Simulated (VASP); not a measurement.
# CrCuSe2: accuracy against cost in the SCF threshold and SCF solver, part 3 of 3

How sensitive are energy, pressure and forces of CrCuSe2 to the SCF threshold and SCF solver? The series runs use LDA. The start is a cell from a database of measured crystal structures.

VASP 6.6.1; LDA, spin-polarised from a ferromagnetic start; plane waves and PAW (Cr_pv, Cu, Se).

Still holding for the runs below: The cell holds one magnetic atom, so no antiferromagnetic order fits into it.

So far. Step 11 (SCF solver: ALGO = VeryFast): Against the first of the series the energy stays within 0.01 meV an atom; the pressure moves by -0.01 GPa, after 23 cycles in 1.8 min. Step 12 (SCF solver: ALGO = All): Against the first of the series the energy stays within 0.01 meV an atom; the pressure moves by +0.02 GPa, after 31 cycles in 1.9 min.

### 13. SCF solver: ALGO = Damped

INCAR

```
SYSTEM = CrCuSe2
PREC = Accurate
ENCUT = 400
EDIFF = 1E-06
NELM = 100
ISMEAR = -1
SIGMA = 0.05
LREAL = .FALSE.
ALGO = Damped
GGA = CA
NBANDS = 28
ISPIN = 2
MAGMOM = 3 0.6 0 0
LASPH = .TRUE.
LMAXMIX = 4
LORBIT = 11
LWAVE = .FALSE.
LCHARG = .FALSE.
KPAR = 4
ISIF = 2
```

POSCAR

```
CrCuSe2
1.0
    1.8380000000      3.1835093843      0.0000000000
   -1.8380000000      3.1835093843      0.0000000000
    0.0000000000     -2.1223395895      6.4566666667
Cr Cu Se
1 1 2
Direct
    0.0000000000      0.0000000000      0.0000000000
    0.1440000000      0.1440000000      0.4320000000
    0.2610000000      0.2610000000      0.7830000000
    0.7390000000      0.7390000000      0.2170000000
```

KPOINTS

```
Automatic mesh
0
Gamma
9 9 9
0 0 0
```

Potentials, in the order of the species: Cr_pv, Cu and Se (PBE family, release 64).

Launch:

```
> mpirun -np 4 vasp_std
```

Output:

```text
[... set-up lines as in an earlier step ...]
 entering main loop
       N       E                     dE             d eps       ncg     rms           ort
DAV:   1     0.422162822448E+03    0.42216E+03   -0.13425E+04  2380   0.130E+03
DAV:   2     0.107027962044E+03   -0.31513E+03   -0.29680E+03  2380   0.389E+02
DAV:   3     0.926609414805E+00   -0.10610E+03   -0.99037E+02  2380   0.200E+02
DAV:   4    -0.226631347933E+02   -0.23590E+02   -0.22446E+02  2380   0.101E+02
[...]
DMP:  98     0.409881417007E+03    0.26549E+03   -0.14452E+04  2380   0.464E+04  -0.270E+04
DMP:  99     0.213637361401E+03   -0.19624E+03   -0.20891E+03  2380   0.846E+03  -0.848E+03
DMP: 100     0.293397513912E+03    0.79760E+02   -0.15129E+04  2380   0.503E+04  -0.326E+04
 final diagonalization occupied
 -----------------------------------------------------------------------------
|                                                                             |
|           W    W    AA    RRRRR   N    N  II  N    N   GGGG   !!!           |
|           W    W   A  A   R    R  NN   N  II  NN   N  G    G  !!!           |
|           W    W  A    A  R    R  N N  N  II  N N  N  G       !!!           |
|           W WW W  AAAAAA  RRRRR   N  N N  II  N  N N  G  GGG   !            |
|           WW  WW  A    A  R   R   N   NN  II  N   NN  G    G                |
|           W    W  A    A  R    R  N    N  II  N    N   GGGG   !!!           |
|                                                                             |
|     The electronic self-consistency was not achieved in the given           |
|     number of steps (NELM). The forces and other quantities evaluated       |
|     might not be reliable so examine the results carefully. If you find     |
|     spurious results, we suggest increasing NELM, if you were close to      |
|     convergence or switching to a different ALGO or adjusting the           |
|     density mixing parameters otherwise.                                    |
|                                                                             |
 -----------------------------------------------------------------------------

   1 F= 0.29339751E+03 E0= 0.29340387E+03  d E =-.127051E-01  mag=    -0.1270
```

It took 4.3 min on 4 MPI ranks of Intel Xeon Platinum 8488C (Sapphire Rapids), shared host; peak memory 2 GiB.

OUTCAR, selected parts (step 13):

```text
 spin component 1
 k-point     1 :       0.0000    0.0000    0.0000
  band No.  band energies     occupation
    ...
     14      12.5623      1.00000
     15      14.0158      1.00000
     16      16.2124      1.00000
     17      31.8969      1.00000
     18      22.8363      0.99124
     19      12.9951      0.33738
     20       5.8061      0.00000
     21      20.7232      0.00000
     22      54.9893      0.00000
     23      54.7398      0.00000
    ...

 k-point     2 :       0.1111    0.0000    0.0000
  band No.  band energies     occupation
    ...
     14      12.6062      1.00000
     15      14.0761      1.00000
     16      17.4771      1.00000
     17      31.5168      1.00000
     18      23.2010      0.58322
     19      13.3782      0.02056
     20       3.5549      0.00000
     21      25.5503      0.00000
     22      46.2616      0.00000
     23      53.2449      0.00000
    ...

  Total      762.7835734    762.7835734    150.1133561     -0.0000000      0.0000000      0.0000000
  in kB    16174.1665618  16174.1665617   3183.0240044     -0.0000000      0.0000000      0.0000000
  external PRESSURE =   11843.7857093 kB  Pullay stress =       0.0000000 kB

 POSITION                                       TOTAL-FORCE (eV/Angst)
 -----------------------------------------------------------------------------------
      0.00000      0.00000      0.00000         0.000000      0.000000     28.147581
      0.00000      0.00000      2.78928         0.000000      0.000000     72.296160
      0.00000      0.00000      5.05557         0.000000     -0.000000   -267.013755
      0.00000      4.24468      1.40110         0.000000      0.000000    166.570015
 -----------------------------------------------------------------------------------
    total drift:                                0.000000     -0.000028    237.978345

  FREE ENERGIE OF THE ION-ELECTRON SYSTEM (eV)
  ---------------------------------------------------
  free  energy   TOTEN  =       293.3975139116 eV

  energy  without entropy=      293.4102189886  energy(sigma->0) =      293.40386645

 magnetization (x)
# of ion       s       p       d       tot
------------------------------------------
    1       -0.001  -0.013  -0.008  -0.022
    2       -0.001  -0.016  -0.034  -0.052
    3       -0.002  -0.012  -0.001  -0.015
    4       -0.000  -0.014  -0.002  -0.016
--------------------------------------------------
tot         -0.005  -0.055  -0.045  -0.105

[... 8 parts as in an earlier step ...]

[... 16 further parts left out ...]
[key lines of the parts left out:]
E-fermi :  10.2789
```

EDIFF was not reached within NELM cycles, so the run counts as unconverged.

### 14. SCF solver: AMIX = 0.1, BMIX = 0.01

INCAR: that of step 13 with these lines changed.

```diff
@@ -8,3 +8,3 @@
 LREAL = .FALSE.
-ALGO = Damped
+ALGO = Normal
 GGA = CA
@@ -20 +20,3 @@
 ISIF = 2
+AMIX = 0.1
+BMIX = 0.01
```

POSCAR is that of step 13.

KPOINTS is that of step 13.

Launch:

```
> mpirun -np 4 vasp_std
```

Output:

```text
[... set-up lines as in an earlier step ...]
 entering main loop
       N       E                     dE             d eps       ncg     rms          rms(c)
[... 5 cycles as in an earlier step ...]
DAV:   6    -0.250494054252E+02    0.17722E+01   -0.20300E+00 12544   0.237E+01    0.891E+00
DAV:   7    -0.245902208591E+02    0.45918E+00   -0.18269E+00 13156   0.197E+01    0.533E+00
DAV:   8    -0.245872660682E+02    0.29548E-02   -0.25252E-01 14676   0.432E+00    0.478E+00
DAV:   9    -0.245575218679E+02    0.29744E-01   -0.52322E-02 13472   0.266E+00    0.304E+00
[...]
DAV:  16    -0.245335982482E+02    0.18192E-04   -0.62211E-05 12416   0.624E-02    0.554E-02
DAV:  17    -0.245335870652E+02    0.11183E-04   -0.27483E-05 13532   0.138E-01    0.286E-02
DAV:  18    -0.245335877361E+02   -0.67092E-06   -0.63900E-06 12440   0.217E-02
   1 F= -.24533588E+02 E0= -.24530934E+02  d E =-.530718E-02  mag=     2.9781
```

It took 1.7 min on 4 MPI ranks; peak memory 1.2 GiB; 6.8 min of CPU time.

OUTCAR, selected parts (step 14):

```text
  Total       -2.5773959     -2.5773959     -3.3437408      0.0000000     -0.0000000      0.0000000
  in kB      -54.6514519    -54.6514519    -70.9011339      0.0000000     -0.0000000      0.0000000
  external PRESSURE =     -60.0680126 kB  Pullay stress =       0.0000000 kB

 POSITION                                       TOTAL-FORCE (eV/Angst)
 -----------------------------------------------------------------------------------
      0.00000      0.00000      0.00000         0.000000     -0.000000     -0.637200
      0.00000      0.00000      2.78928         0.000000     -0.000000     -0.664186
      0.00000      0.00000      5.05557         0.000000      0.000000      0.848183
      0.00000      4.24468      1.40110         0.000000      0.000000      0.453204
 -----------------------------------------------------------------------------------
    total drift:                                0.000000     -0.000021     -0.000080

  FREE ENERGIE OF THE ION-ELECTRON SYSTEM (eV)
  ---------------------------------------------------
  free  energy   TOTEN  =       -24.5335877361 eV

  energy  without entropy=      -24.5282805576  energy(sigma->0) =      -24.53093415

[... 3 parts as in an earlier step ...]

[... 1 further part left out ...]
[key lines of the parts left out:]
E-fermi :   5.0913
```

Against the first of the series the energy stays within 0.01 meV an atom; the pressure moves by -0.01 GPa, after 18 cycles in 1.7 min.

### 15. SCF solver: AMIX = 0.8

INCAR: that of step 14 with these lines changed.

```diff
@@ -20,3 +20,2 @@
 ISIF = 2
-AMIX = 0.1
-BMIX = 0.01
+AMIX = 0.8
```

POSCAR is that of step 14.

KPOINTS is that of step 14.

Launch:

```
> mpirun -np 4 vasp_std
```

Output:

```text
[... set-up lines as in an earlier step ...]
 entering main loop
       N       E                     dE             d eps       ncg     rms          rms(c)
[... 5 cycles as in an earlier step ...]
DAV:   6    -0.455269047656E+02   -0.18705E+02   -0.71498E+01 11676   0.154E+02    0.505E+01
DAV:   7    -0.275857767068E+02    0.17941E+02   -0.57077E+01 10840   0.877E+01    0.146E+01
DAV:   8    -0.240433075876E+02    0.35425E+01   -0.15161E+01 12224   0.801E+01    0.658E+00
DAV:   9    -0.245247622237E+02   -0.48145E+00   -0.21171E+00 14632   0.209E+01    0.321E+00
[...]
DAV:  17    -0.245335848798E+02   -0.73016E-05   -0.14710E-05 12892   0.583E-02    0.201E-02
DAV:  18    -0.245335875954E+02   -0.27156E-05   -0.31845E-06 10388   0.158E-02    0.107E-02
DAV:  19    -0.245335876192E+02   -0.23747E-07   -0.52595E-07  6088   0.121E-02
   1 F= -.24533588E+02 E0= -.24530935E+02  d E =-.530543E-02  mag=     2.9781
```

The job ended after 1.7 min (4 MPI ranks; peak memory 1.2 GiB; 6.7 min of CPU time).

Parts of OUTCAR (step 15):

```text
  Total       -2.6171310     -2.6171310     -3.3764671      0.0000000     -0.0000000      0.0000000
  in kB      -55.4940006    -55.4940006    -71.5950674      0.0000000     -0.0000000      0.0000000
  external PRESSURE =     -60.8610229 kB  Pullay stress =       0.0000000 kB

 POSITION                                       TOTAL-FORCE (eV/Angst)
 -----------------------------------------------------------------------------------
      0.00000      0.00000      0.00000         0.000000     -0.000000     -0.637096
      0.00000      0.00000      2.78928         0.000000     -0.000000     -0.664132
      0.00000      0.00000      5.05557         0.000000      0.000000      0.848463
      0.00000      4.24468      1.40110         0.000000      0.000000      0.452766
 -----------------------------------------------------------------------------------
    total drift:                                0.000000     -0.000020     -0.000030

  FREE ENERGIE OF THE ION-ELECTRON SYSTEM (eV)
  ---------------------------------------------------
  free  energy   TOTEN  =       -24.5335876192 eV

  energy  without entropy=      -24.5282821843  energy(sigma->0) =      -24.53093490

[... 3 parts as in an earlier step ...]

[... 1 further part left out ...]
[key lines of the parts left out:]
E-fermi :   5.0917
```

Against the first of the series the energy stays within 0.01 meV an atom; the pressure moves by -0.09 GPa, after 19 cycles in 1.7 min.

### 16. SCF solver: IMIX = 1, AMIX = 0.2

INCAR: that of step 15 with these lines changed.

```diff
@@ -20,2 +20,3 @@
 ISIF = 2
-AMIX = 0.8
+IMIX = 1
+AMIX = 0.2
```

POSCAR is that of step 15.

KPOINTS is that of step 15.

Launch:

```
> mpirun -np 4 vasp_std
```

Output:

```text
[... set-up lines as in an earlier step ...]
 entering main loop
       N       E                     dE             d eps       ncg     rms          rms(c)
[... 5 cycles as in an earlier step ...]
DAV:   6    -0.245943775557E+02    0.22272E+01   -0.61871E+00 12408   0.421E+01    0.613E+00
DAV:   7    -0.246049244424E+02   -0.10547E-01   -0.75172E-01 12024   0.570E+00    0.457E+00
DAV:   8    -0.245765589813E+02    0.28365E-01   -0.40035E-02 14624   0.282E+00    0.359E+00
DAV:   9    -0.245595940123E+02    0.16965E-01   -0.16488E-02 13884   0.192E+00    0.280E+00
[...]
DAV:  28    -0.245335912647E+02    0.22020E-05   -0.26136E-07  5428   0.655E-03    0.331E-02
DAV:  29    -0.245335898994E+02    0.13654E-05   -0.38852E-07  5380   0.496E-03    0.262E-02
DAV:  30    -0.245335890538E+02    0.84555E-06   -0.13601E-07  5336   0.522E-03
   1 F= -.24533589E+02 E0= -.24530937E+02  d E =-.530400E-02  mag=     2.9782
```

Elapsed: 2.1 min, on 4 MPI ranks; peak memory 1.2 GiB.

Parts of OUTCAR (step 16):

```text
  Total       -2.5307365     -2.5307365     -3.2895323      0.0000000     -0.0000000      0.0000000
  in kB      -53.6620799    -53.6620799    -69.7516907      0.0000000     -0.0000000      0.0000000
  external PRESSURE =     -59.0252835 kB  Pullay stress =       0.0000000 kB

 POSITION                                       TOTAL-FORCE (eV/Angst)
 -----------------------------------------------------------------------------------
      0.00000      0.00000      0.00000         0.000000     -0.000000     -0.637046
      0.00000      0.00000      2.78928         0.000000     -0.000000     -0.664396
      0.00000      0.00000      5.05557         0.000000      0.000000      0.848566
      0.00000      4.24468      1.40110         0.000000      0.000000      0.452876
 -----------------------------------------------------------------------------------
    total drift:                                0.000000     -0.000020     -0.000150

  FREE ENERGIE OF THE ION-ELECTRON SYSTEM (eV)
  ---------------------------------------------------
  free  energy   TOTEN  =       -24.5335890538 eV

  energy  without entropy=      -24.5282850569  energy(sigma->0) =      -24.53093706

[... 3 parts as in an earlier step ...]

[... 1 further part left out ...]
[key lines of the parts left out:]
E-fermi :   5.0910
```

Against the first of the series the energy stays within 0.01 meV an atom; the pressure moves by +0.09 GPa, after 30 cycles in 2.1 min.

### 17. The SCF solver series as a table

This step: convergence of LDA results with the solver; plane waves and PAW (VASP 6.6.1).

No new run; the numbers come from the runs before.

Differences are taken from the run with ALGO = Normal. Results of the series, by row:

| setting | status | energy less the reference (meV/atom) | pressure (GPa) | largest force difference (meV/Å) | moment (μB) | SCF cycles | wall time (s) |
| --- | --- | --- | --- | --- | --- | --- | --- |
| ALGO = Normal | converged | 0 | -5.997 | 0 | 2.978 | 15 | 72 |
| ALGO = Fast | converged | -3.25e-5 | -6.006 | 0.464 | 2.978 | 20 | 112 |
| ALGO = VeryFast | converged | -3.22e-4 | -6.006 | 0.585 | 2.978 | 23 | 107 |
| ALGO = All | converged | 6.68e-4 | -5.98 | 1.419 | 2.978 | 31 | 116 |
| ALGO = Damped | not_converged | - | - | - | -0.127 | - | 257.1 |
| AMIX = 0.1, BMIX = 0.01 | converged | -1.10e-4 | -6.007 | 0.89 | 2.978 | 18 | 103 |
| AMIX = 0.8 | converged | -2.98e-4 | -6.086 | 0.6 | 2.978 | 19 | 102 |
| IMIX = 1, AMIX = 0.2 | converged | -8.38e-4 | -5.903 | 0.562 | 2.978 | 30 | 127 |

### 18. Summary of results

* SCF threshold from which the energy stays within 10 meV/atom of the reference: EDIFF = 0.01
* SCF threshold from which the energy stays within 1 meV/atom of the reference: EDIFF = 0.01
* SCF threshold from which the pressure stays within 0.2 GPa of the reference: EDIFF = 1E-04
* spread of the pressure over the SCF threshold: 0.575 GPa
* spread of the energy over the SCF threshold: 0.0499 meV/atom
* fewest SCF cycles: ALGO = Normal (15)
* most SCF cycles among converged runs: ALGO = All (31)
* spread of the pressure over the SCF solver: 0.184 GPa
* spread of the energy over the SCF solver: 0.00151 meV/atom

What this shows: From EDIFF = 0.01 on, the energy stays within 1 meV an atom of the reference, at 70 % of its time. The pressure holds within 0.2 GPa from EDIFF = 1E-04 on. The loosest stop saves 8 of 18 cycles and costs -0.0 meV an atom, -0.56 GPa, 17.2 meV/Å in forces. All SCF solvers that converged agree within 0.05 meV an atom. No setting beats the 72 s of ALGO = Normal by a fifth or more; the slowest converged run is IMIX = 1, AMIX = 0.2, at 2.1 min. On a shared host such times are rough. Yet the pressure of IMIX = 1, AMIX = 0.2 is +0.09 GPa off: EDIFF tests the energy, which is second order in the error of the density, while the stress is first order. ALGO = Damped did not converge.

[Lines on the potential files, build, host, timing and source positions are cut from VASP's logs without a mark.]

[Logs are printed without paths, hosts, clocks, repeated set-up lines and the standing remarks that a program may print on its own settings, such as how far it seeks lower states.]

[Hosts, paths, dates, database ids (printed as entryN), source tags and the programs' standing remarks are cut or masked in the printed files.]

[A measured line is paired with the nearest computed mode of its activity, which favours agreement.]

[In band tables of VASP the shares of atoms and orbitals are scaled to a sum of 1 inside the atoms' spheres.]
